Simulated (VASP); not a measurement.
Wanted: the native input for a VASP 6.6.1 run.

```yaml
Task: single point
Functional: PBE
Potentials_or_basis: VASP PAW PBE potentials, release 64 (Ta_pv, Mo_sv, W_sv)
Cutoff: 520 eV
k_mesh: 16 × 16 × 16
Occupations: gaussian, width 0.1 eV
Spin: no spin polarisation
Dipole_correction: no
Further_INCAR_settings: ALGO = Fast; EDIFF = 1e-06; NBANDS = 26
```

The structure of TaMoW lies in POSCAR:

```
TaMoW
1.0
    0.0000000000      2.2922199449      6.7725193387
    1.6049065821      0.0000000000      6.7725193387
    1.6049065821      2.2922199449      0.0000000000
Ta Mo W
1 1 1
Direct
    0.3337138732      0.3337138732      0.6662861268
    0.0024363305      0.0024363305      0.9975636695
    0.6638488063      0.6638488063      0.3361511937
```

The cell comes from a database or a generator and needn't be the stable form of this composition.

One way to write it, as run:

INCAR

```
PREC = Accurate
ENCUT = 520
EDIFF = 1E-6
ISMEAR = 0
SIGMA = 0.1
LREAL = F
LASPH = T
NELM = 100
ALGO = Fast
ISIF = 2
LWAVE = F
LCHARG = F
GGA = PE
NBANDS = 26
```

KPOINTS

```
Automatic mesh
0
Gamma
  16 16 16
```

Potentials or basis: VASP PAW PBE potentials, release 64 (Ta_pv, Mo_sv, W_sv).

Run with:

```bash
$ cat potpaw_PBE.64/Ta_pv/POTCAR potpaw_PBE.64/Mo_sv/POTCAR potpaw_PBE.64/W_sv/POTCAR > POTCAR
$ mpirun -np 1 vasp_std > vasp.out
```

It gave:

```json
{"Pressure": "0.4 GPa", "Largest force": "0.013 eV/Å", "Band gap on the k mesh": "none (metal or under the smearing width)"}
```

It took 21 min on 1 thread of Intel(R) Xeon(R) 6975P-C (Granite Rapids) (shared host), peak memory 0.95 GiB.
